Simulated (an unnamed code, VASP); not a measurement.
# NaI in two plane-wave programs

One calculation is typed for both programs; each brings its own data sets. How far apart do they land? The cell is taken from a series of runs on this material, whose earlier steps may have relaxed, scaled, displaced or heated it; both programs get it as it stands.

Method: plane waves, with VASP 6.6.1 beside it; LDA, in the unnamed code.

### Step 1. The structure

Symmetry: Fm-3m, No. 225, cubic system. Conventional cell: a = 6.228 Å, b = 6.228 Å, c = 6.228 Å, α = 90.00°, β = 90.00°, γ = 90.00°. Na has 6 I at 3.11 Å nearest. Nearest to I lie 6 Na at 3.11 Å. Farther neighbours and most contacts between anions are not listed.

Structure file:

```cif
data_structure
_symmetry_space_group_name_H-M 'P 1'
_symmetry_Int_Tables_number 1
_cell_length_a 4.4041
_cell_length_b 4.4041
_cell_length_c 4.4041
_cell_angle_alpha 60.000
_cell_angle_beta 60.000
_cell_angle_gamma 60.000
_cell_volume 60.40
loop_
_atom_site_label
_atom_site_type_symbol
_atom_site_fract_x
_atom_site_fract_y
_atom_site_fract_z
_atom_site_occupancy
Na1 Na 0.00000 0.00000 0.00000 1
I2 I 0.50000 0.50000 0.50000 1
```

### Step 2. VASP: zone-centre phonons, LDA

Second derivatives magnify differences that forces hide, and they need a tight electronic threshold.

Lines of VASP's logs that name or quote its potential files are left out.

INCAR reads:

```
SYSTEM = NaI
PREC = Accurate
ENCUT = 500
EDIFF = 1E-08
NELM = 120
ISMEAR = 0
SIGMA = 0.01
LREAL = .FALSE.
ALGO = Normal
GGA = PW92
NBANDS = 13
LORBIT = 11
LWAVE = .FALSE.
LCHARG = .FALSE.
ISIF = 2
IBRION = 8
LEPSILON = .TRUE.
LASPH = .TRUE.
GGA_COMPAT = .FALSE.
EFERMI = MIDGAP
KPAR = 2
```

POSCAR reads:

```
NaI
1.0
    0.0000000000      3.1141432331      3.1141432331
    3.1141432331      0.0000000000      3.1141432331
    3.1141432331      3.1141432331      0.0000000000
Na I
1 1
Direct
    0.0000000000      0.0000000000      0.0000000000
    0.5000000000      0.5000000000      0.5000000000
```

KPOINTS reads:

```
Automatic mesh
0
Gamma
8 8 8
0 0 0
```

PAW data sets: Na_pv and I (LDA family, release 64).

Started as:

```console
mpirun -np 2 vasp_std
```

Numbers of over 12 decimals in the logs are rounded to 6 here.

Log:

```text
[banner, memory and clock lines left out]
running    2 mpi-ranks, on    1 nodes
 distrk:  each k-point on    1 cores,    2 groups
 distr:  one band on    1 cores,    1 groups

 POSCAR found type information on POSCAR NaI
 POSCAR found :  2 types and       2 ions
|                                                                             |
|               ----> ADVICE to this user running VASP <----                  |
|                                                                             |
|     You enforced a specific xc type in the INCAR file but a different       |
|     [... a line on the potential file left out ...]
|     I HOPE YOU KNOW WHAT YOU ARE DOING!                                     |
|                                                                             |

 LDA part: xc-table for (Slater(with rela. corr.)+PW92), standard interpolation
 POSCAR, INCAR and KPOINTS ok, starting setup
 FFT: planning ... GRIDC
 FFT: planning ... GRID_SOFT
 FFT: planning ... GRID
 WAVECAR not read
 entering main loop
       N       E                     dE             d eps       ncg     rms          rms(c)
DAV:   1     0.777497654151E+02    0.77750E+02   -0.67467E+03   754   0.972E+02
DAV:   2    -0.213922127246E+00   -0.77964E+02   -0.73421E+02   784   0.225E+02
DAV:   3    -0.593535303487E+01   -0.57214E+01   -0.56903E+01   969   0.596E+01
DAV:   4    -0.607285172209E+01   -0.13750E+00   -0.13746E+00   907   0.954E+00
DAV:   5    -0.607670096009E+01   -0.38492E-02   -0.38492E-02   959   0.156E+00    0.178E+00
DAV:   6    -0.602298728230E+01    0.53714E-01   -0.53532E-02   879   0.166E+00    0.115E+00
DAV:   7    -0.601017668699E+01    0.12811E-01   -0.41580E-02   939   0.124E+00    0.494E-01
DAV:   8    -0.600982075400E+01    0.35593E-03   -0.26787E-03   839   0.463E-01    0.884E-02
DAV:   9    -0.600978381166E+01    0.36942E-04   -0.11733E-04   959   0.120E-01    0.282E-02
DAV:  10    -0.600978330777E+01    0.50389E-06   -0.15275E-05  1018   0.494E-02    0.504E-03
DAV:  11    -0.600978318331E+01    0.12446E-06   -0.94263E-07  1025   0.133E-02    0.378E-03
DAV:  12    -0.600978318597E+01   -0.26678E-08   -0.47797E-08   883   0.195E-03
   1 F= -.60097832E+01 E0= -.60097832E+01  d E =0.000000E+00
 Linear response reoptimize wavefunctions to high precision
DAV:   1    -0.600978318574E+01    0.23488E-09   -0.21240E-09   822   0.394E-04
DAV:   2    -0.600978318578E+01   -0.39336E-10   -0.16148E-10   522   0.126E-04
 Linear response G [H, r] |phi>, progress :
  Direction:   1
       N       E                     dE             d eps       ncg     rms
RMM:   1    -0.568072758524E+02   -0.56807E+02   -0.19704E+02  1330   0.109E+02
RMM:   2    -0.533753335149E+02    0.34319E+01   -0.82508E+00  1479   0.208E+01
RMM:   3    -0.535256047237E+02   -0.15027E+00   -0.76406E-01  1534   0.644E+00
RMM:   4    -0.535320026949E+02   -0.63980E-02   -0.45044E-02  1511   0.184E+00
RMM:   5    -0.535339183002E+02   -0.19156E-02   -0.60654E-03  1532   0.472E-01
RMM:   6    -0.535339713292E+02   -0.53029E-04   -0.50938E-04  1566   0.188E-01
RMM:   7    -0.535340357080E+02   -0.64379E-04   -0.22837E-04  1586   0.712E-02
RMM:   8    -0.535340398235E+02   -0.41155E-05   -0.55230E-05  1610   0.391E-02
RMM:   9    -0.535340376256E+02    0.21979E-05    0.36541E-07  1556   0.132E-02
RMM:  10    -0.535340393041E+02   -0.16785E-05   -0.55155E-05  1471   0.545E-03
RMM:  11    -0.535340388178E+02    0.48628E-06   -0.22403E-04  1356   0.426E-03
RMM:  12    -0.535340393865E+02   -0.56869E-06   -0.27975E-04  1227   0.364E-03
RMM:  13    -0.535340388718E+02    0.51472E-06   -0.25026E-04  1090   0.348E-03
RMM:  14    -0.535340403429E+02   -0.14711E-05   -0.26642E-04  1056   0.341E-03
RMM:  15    -0.535340388131E+02    0.15298E-05   -0.23797E-04  1058   0.337E-03
 Linear response G [H, r] |phi>, progress :
  Direction:   2
       N       E                     dE             d eps       ncg     rms
RMM:   1    -0.592317390460E+02   -0.59232E+02   -0.22733E+02  1348   0.113E+02
RMM:   2    -0.537689486177E+02    0.54628E+01   -0.11400E+01  1490   0.220E+01
RMM:   3    -0.539130095750E+02   -0.14406E+00   -0.82475E-01  1539   0.662E+00
RMM:   4    -0.539191919721E+02   -0.61824E-02   -0.60309E-02  1513   0.191E+00
RMM:   5    -0.539202306862E+02   -0.10387E-02   -0.49945E-03  1525   0.464E-01
RMM:   6    -0.539202846295E+02   -0.53943E-04   -0.44956E-04  1544   0.153E-01
RMM:   7    -0.539203157151E+02   -0.31086E-04   -0.11256E-04  1566   0.571E-02
RMM:   8    -0.539203177351E+02   -0.20200E-05   -0.13738E-04  1612   0.275E-02
RMM:   9    -0.539203180500E+02   -0.31496E-06   -0.24548E-05  1543   0.971E-03
RMM:  10    -0.539203186526E+02   -0.60261E-06   -0.21752E-05  1464   0.435E-03
RMM:  11    -0.539203180533E+02    0.59929E-06   -0.12318E-05  1322   0.282E-03
RMM:  12    -0.539203184064E+02   -0.35302E-06    0.23157E-05  1182   0.220E-03
[...]
RMM:  13    -0.469781378799E+02    0.12275E-05    0.95688E-06  1016   0.199E-03
RMM:  14    -0.469781387958E+02   -0.91597E-06   -0.11513E-04   975   0.194E-03
RMM:  15    -0.469781378644E+02    0.93140E-06   -0.12544E-04   949   0.193E-03
 Linear response to external field (no local field effect), progress :
  Direction:   1
       N       E                     dE             d eps       ncg     rms          rms(c)
[...]
RMM:   6    -0.488987659518E+00   -0.11751E-02   -0.11576E-04  2924   0.566E-02    0.280E-02
RMM:   7    -0.489319936886E+00   -0.33228E-03   -0.12554E-05  2902   0.197E-02    0.299E-03
RMM:   8    -0.489343082470E+00   -0.23146E-04   -0.16080E-06  2994   0.737E-03    0.756E-04
RMM:   9    -0.489334718410E+00    0.83641E-05   -0.12140E-07  3242   0.239E-03    0.136E-04
RMM:  10    -0.489335621946E+00   -0.90354E-06   -0.17261E-07  3078   0.830E-04    0.135E-04
RMM:  11    -0.489335155082E+00    0.46686E-06    0.79108E-08  2314   0.371E-04    0.593E-05
RMM:  12    -0.489334411608E+00    0.74347E-06    0.12843E-08  2376   0.225E-04    0.479E-05
RMM:  13    -0.489334280182E+00    0.13143E-06    0.24614E-08  1284   0.106E-04    0.292E-05
RMM:  14    -0.489334301519E+00   -0.21338E-07   -0.74957E-09  1027   0.691E-05    0.428E-06
 change of polarisation eV/A/(eV/A) component  1 :     0.886     0.238     0.070
 dielectric tensor                  component  1 :     3.654     0.712     0.209
 Linear response to external field, progress :
  Direction:   2
       N       E                     dE             d eps       ncg     rms          rms(c)
RMM:   1    -0.493990107495E+00   -0.49399E+00   -0.10738E+00  2665   0.413E+00
RMM:   2    -0.518795142870E+00   -0.24805E-01   -0.16293E-02  3110   0.656E-01    0.157E+00
RMM:   3    -0.467062815288E+00    0.51732E-01   -0.45044E-02  2628   0.824E-01    0.806E-01
RMM:   4    -0.478096874112E+00   -0.11034E-01   -0.43752E-02  2704   0.807E-01    0.145E-01
RMM:   5    -0.487815152514E+00   -0.97183E-02   -0.79515E-04  2895   0.185E-01    0.312E-02
RMM:   6    -0.488988849152E+00   -0.11737E-02   -0.11421E-04  2925   0.563E-02    0.278E-02
RMM:   7    -0.489320415388E+00   -0.33157E-03   -0.12354E-05  2909   0.196E-02    0.296E-03
RMM:   8    -0.489342971787E+00   -0.22556E-04   -0.15983E-06  3003   0.736E-03    0.739E-04
RMM:   9    -0.489334991710E+00    0.79801E-05   -0.15648E-07  3253   0.238E-03    0.136E-04
RMM:  10    -0.489335583274E+00   -0.59156E-06    0.11440E-07  3069   0.827E-04    0.138E-04
RMM:  11    -0.489335076398E+00    0.50688E-06   -0.53830E-09  2338   0.379E-04    0.625E-05
RMM:  12    -0.489334384489E+00    0.69191E-06    0.69903E-08  2386   0.228E-04    0.483E-05
RMM:  13    -0.489334249111E+00    0.13538E-06    0.43553E-09  1315   0.114E-04    0.296E-05
RMM:  14    -0.489334250936E+00   -0.18245E-08    0.20563E-09  1052   0.729E-05    0.589E-06
 change of polarisation eV/A/(eV/A) component  2 :     0.199     0.886    -0.037
 dielectric tensor                  component  2 :     0.595     3.654    -0.110
 Linear response to external field, progress :
  Direction:   3
       N       E                     dE             d eps       ncg     rms          rms(c)
RMM:   1    -0.493958252363E+00   -0.49396E+00   -0.10735E+00  2667   0.413E+00
RMM:   2    -0.518791170241E+00   -0.24833E-01   -0.16307E-02  3107   0.657E-01    0.157E+00
RMM:   3    -0.467059787620E+00    0.51731E-01   -0.45048E-02  2630   0.824E-01    0.806E-01
RMM:   4    -0.478092181038E+00   -0.11032E-01   -0.43706E-02  2704   0.807E-01    0.145E-01
RMM:   5    -0.487813659861E+00   -0.97215E-02   -0.79396E-04  2894   0.185E-01    0.312E-02
RMM:   6    -0.488988915815E+00   -0.11753E-02   -0.11399E-04  2933   0.564E-02    0.279E-02
RMM:   7    -0.489320383695E+00   -0.33147E-03   -0.12254E-05  2903   0.195E-02    0.300E-03
RMM:   8    -0.489342943412E+00   -0.22560E-04   -0.15886E-06  3007   0.737E-03    0.749E-04
RMM:   9    -0.489335013569E+00    0.79298E-05   -0.13454E-07  3253   0.239E-03    0.143E-04
RMM:  10    -0.489335596550E+00   -0.58298E-06    0.10144E-07  3081   0.826E-04    0.135E-04
RMM:  11    -0.489335093790E+00    0.50276E-06    0.38068E-08  2312   0.379E-04    0.599E-05
RMM:  12    -0.489334376280E+00    0.71751E-06    0.15015E-08  2362   0.228E-04    0.485E-05
RMM:  13    -0.489334242456E+00    0.13382E-06   -0.35296E-09  1285   0.114E-04    0.304E-05
RMM:  14    -0.489334253867E+00   -0.11410E-07   -0.22676E-09  1025   0.717E-05    0.799E-06
 change of polarisation eV/A/(eV/A) component  3 :     0.021     0.123     0.886
 dielectric tensor                  component  3 :     0.064     0.368     3.654
 Linear response DOF=           2
 Linear response progress:
  Degree of freedom:   1/  2
       N       E                     dE             d eps       ncg     rms          rms(c)
RMM:   1    -0.157752300848E+00   -0.15775E+00   -0.33290E-01  1691   0.549E+00
RMM:   2    -0.161674522475E+00   -0.39222E-02   -0.20617E-02  2444   0.101E+00    0.226E-02
RMM:   3    -0.161794209456E+00   -0.11969E-03   -0.50727E-04  2843   0.173E-01    0.951E-03
RMM:   4    -0.161823992569E+00   -0.29783E-04   -0.36078E-05  3028   0.440E-02    0.288E-03
RMM:   5    -0.161832297980E+00   -0.83054E-05   -0.19031E-06  3222   0.102E-02    0.106E-03
RMM:   6    -0.161832280180E+00    0.17800E-07   -0.18599E-07  3048   0.293E-03    0.297E-04
RMM:   7    -0.161832286558E+00   -0.63780E-08   -0.36280E-08  3250   0.109E-03    0.167E-04
 first order change of Fermi-energy  -0.24092E-04
 force on displaced ion       1 direction 1 :  -1.334   0.000   0.000
 Born effective charge ion    1 direction 1 :   1.155   0.000   0.000
 Linear response progress:
  Degree of freedom:   2/  2
       N       E                     dE             d eps       ncg     rms          rms(c)
RMM:   1    -0.819991442285E-01   -0.81999E-01    0.69295E-02  3170   0.110E+00
RMM:   2    -0.828239590274E-01   -0.82481E-03   -0.12637E-03  3116   0.256E-01    0.410E-02
RMM:   3    -0.831301681708E-01   -0.30621E-03   -0.20791E-04  2959   0.815E-02    0.229E-02
RMM:   4    -0.834492751721E-01   -0.31911E-03   -0.56594E-05  2979   0.463E-02    0.766E-03
RMM:   5    -0.834878731991E-01   -0.38598E-04   -0.31193E-06  3185   0.108E-02    0.551E-03
RMM:   6    -0.834892246580E-01   -0.13515E-05   -0.17756E-07  2782   0.230E-03    0.323E-04
RMM:   7    -0.834920060500E-01   -0.27814E-05    0.23556E-08  3111   0.737E-04    0.163E-04
RMM:   8    -0.834911134786E-01    0.89257E-06   -0.71890E-09  3076   0.249E-04    0.388E-05
RMM:   9    -0.834911617610E-01   -0.48282E-07    0.37125E-07  3308   0.102E-04    0.212E-05
RMM:  10    -0.834911563388E-01    0.54222E-08   -0.14639E-08  3188   0.532E-05    0.337E-06
 first order change of Fermi-energy   0.64752E-03
 force on displaced ion       2 direction 1 :  -1.334   0.000   0.000
 Born effective charge ion    2 direction 1 :  -1.156   0.000   0.000
 Born effective charges drift removed
 Linear response finished
```

From OUTCAR (step 2):

```text
ion  position               nearest neighbor table
   1  0.000  0.000  0.000-   2 3.11   2 3.11   2 3.11   2 3.11   2 3.11   2 3.11
   2  0.500  0.500  0.500-   1 3.11   1 3.11   1 3.11   1 3.11   1 3.11   1 3.11

  LATTYP: Found a face centered cubic cell.
 ALAT       =     6.2282864662

 Subroutine GETGRP returns: Found 48 space group operations
 (whereof 48 operations were pure point group operations)

The static configuration has the point symmetry O_h .

 Found     29 irreducible k-points:

   k-points           NKPTS =     29   k-points in BZ     NKDIM =     29   number of bands    NBANDS=     13

   dimension x,y,z NGX =    32 NGY =   32 NGZ =   32
   dimension x,y,z NGXF=    64 NGYF=   64 NGZF=   64

   ENCUT  =  500.0 eV  36.75 Ry    6.06 a.u.   8.03  8.03  8.03*2*pi/ulx,y,z

   NELECT =      14.0000    total number of electrons

 k-points in reciprocal lattice and weights: Automatic mesh
   0.00000000  0.00000000  0.00000000       0.002
   0.12500000  0.00000000  0.00000000       0.016
   0.25000000  0.00000000  0.00000000       0.016
   0.37500000  0.00000000  0.00000000       0.016
   0.50000000  0.00000000  0.00000000       0.008
   0.12500000  0.12500000  0.00000000       0.012
   0.25000000  0.12500000  0.00000000       0.047
   0.37500000  0.12500000  0.00000000       0.047
   0.50000000  0.12500000  0.00000000       0.047
[...]
-0.37500000  0.50000000  0.12500000       0.023
  -0.25000000  0.50000000  0.25000000       0.012

 average (electrostatic) potential at core
       1 -45.2137       2 -93.2865

  Total        0.1356482      0.1356482      0.1356482      0.0000000     -0.0000000     -0.0000000
  in kB        3.5981469      3.5981469      3.5981469      0.0000000     -0.0000000     -0.0000000
  external PRESSURE =       3.5981469 kB  Pullay stress =       0.0000000 kB

  energy-cutoff  :      500.00
  volume of cell :       60.40
      direct lattice vectors                 reciprocal lattice vectors
     0.000000000  3.114143233  3.114143233    -0.160557804  0.160557804  0.160557804
     3.114143233  0.000000000  3.114143233     0.160557804 -0.160557804  0.160557804
     3.114143233  3.114143233  0.000000000     0.160557804  0.160557804 -0.160557804

 POSITION                                       TOTAL-FORCE (eV/Angst)
 -----------------------------------------------------------------------------------
      0.00000      0.00000      0.00000         0.000000      0.000000      0.000000
      3.11414      3.11414      3.11414        -0.000000     -0.000000     -0.000000
 -----------------------------------------------------------------------------------
    total drift:                                0.000000     -0.000000     -0.000000

 MACROSCOPIC STATIC DIELECTRIC TENSOR (including local field effects in DFT)
 ------------------------------------------------------
           3.654496     0.000000     0.000000
          -0.000000     3.654496     0.000000
          -0.000000    -0.000000     3.654496
 ------------------------------------------------------

 PIEZOELECTRIC TENSOR (including local field effects)  for field in x, y, z        (C/m^2)
          XX          YY          ZZ          XY          YZ          ZX
  --------------------------------------------------------------------------------
  x     0.00000     0.00000     0.00000     0.00000     0.00000     0.00000
  y     0.00000     0.00000     0.00000     0.00000     0.00000     0.00000
  z     0.00000     0.00000     0.00000     0.00000     0.00000     0.00000

 BORN EFFECTIVE CHARGES (including local field effects) (in |e|, cummulative output)
 ---------------------------------------------------------------------------------
 ion    1
    1     1.15592     0.00000     0.00000
    2     0.00000     1.15592     0.00000
    3     0.00000     0.00000     1.15592
 ion    2
    1    -1.15592     0.00000     0.00000
    2     0.00000    -1.15592     0.00000
    3     0.00000     0.00000    -1.15592

 Eigenvectors and eigenvalues of the dynamical matrix
 ----------------------------------------------------

   1 f  =    4.093397 THz    25.719574 2PiTHz  136.541041 cm-1    16.928924 meV
             X         Y         Z           dx          dy          dz
      0.000000  0.000000  0.000000     0.920143   -0.000000    0.000000
      3.114143  3.114143  3.114143    -0.391582    0.000000    0.000000

   2 f  =    4.093397 THz    25.719574 2PiTHz  136.541041 cm-1    16.928924 meV
             X         Y         Z           dx          dy          dz
      0.000000  0.000000  0.000000     0.000000    0.920143    0.000000
      3.114143  3.114143  3.114143    -0.000000   -0.391582    0.000000

   3 f  =    4.093397 THz    25.719574 2PiTHz  136.541041 cm-1    16.928924 meV
             X         Y         Z           dx          dy          dz
      0.000000  0.000000  0.000000     0.000000    0.000000   -0.920143
      3.114143  3.114143  3.114143     0.000000    0.000000    0.391582

   4 f/i=    0.000218 THz     0.001370 2PiTHz    0.007276 cm-1     0.000902 meV
             X         Y         Z           dx          dy          dz
      0.000000  0.000000  0.000000    -0.026275   -0.246430    0.303180
      3.114143  3.114143  3.114143    -0.061741   -0.579064    0.712416

   5 f/i=    0.000218 THz     0.001370 2PiTHz    0.007276 cm-1     0.000902 meV
             X         Y         Z           dx          dy          dz
      0.000000  0.000000  0.000000    -0.368615   -0.085079   -0.101100
      3.114143  3.114143  3.114143    -0.866174   -0.199920   -0.237565

   6 f/i=    0.000218 THz     0.001370 2PiTHz    0.007276 cm-1     0.000902 meV
             X         Y         Z           dx          dy          dz
      0.000000  0.000000  0.000000    -0.129496    0.292182    0.226268
      3.114143  3.114143  3.114143    -0.304291    0.686571    0.531686

 MACROSCOPIC STATIC DIELECTRIC TENSOR IONIC CONTRIBUTION
 ------------------------------------------------------
           3.000029     0.000000     0.000000
           0.000000     3.000029     0.000000
           0.000000     0.000000     3.000029
 ------------------------------------------------------

 ELASTIC MODULI CONTR FROM IONIC RELAXATION (kBar)
 Direction    XX          YY          ZZ          XY          YZ          ZX
 --------------------------------------------------------------------------------
 XX           0.0000      0.0000      0.0000      0.0000      0.0000      0.0000
 YY           0.0000      0.0000      0.0000      0.0000      0.0000      0.0000
 ZZ           0.0000      0.0000      0.0000      0.0000      0.0000      0.0000
 XY           0.0000      0.0000      0.0000      0.0000      0.0000      0.0000
 YZ           0.0000      0.0000      0.0000      0.0000      0.0000      0.0000
 ZX           0.0000      0.0000      0.0000      0.0000      0.0000      0.0000
 --------------------------------------------------------------------------------

 PIEZOELECTRIC TENSOR IONIC CONTR  for field in x, y, z        (C/m^2)
          XX          YY          ZZ          XY          YZ          ZX
  --------------------------------------------------------------------------------
  x     0.00000     0.00000     0.00000     0.00000     0.00000     0.00000
  y     0.00000     0.00000     0.00000     0.00000     0.00000     0.00000
  z     0.00000     0.00000     0.00000     0.00000     0.00000     0.00000
```

(Continued in part 2 of 2.)

[Lines on the potential files, build, host, timing and source positions are cut from VASP's logs without a mark.]

[Logs are printed without paths, hosts, clocks, repeated set-up lines and the standing remarks that a program may print on its own settings, such as how far it seeks lower states.]

[Hosts, paths, dates, database ids (printed as entryN), source tags and the programs' standing remarks are cut or masked in the printed files.]

[VASP runs that did not converge can be left out without a line of their own.]
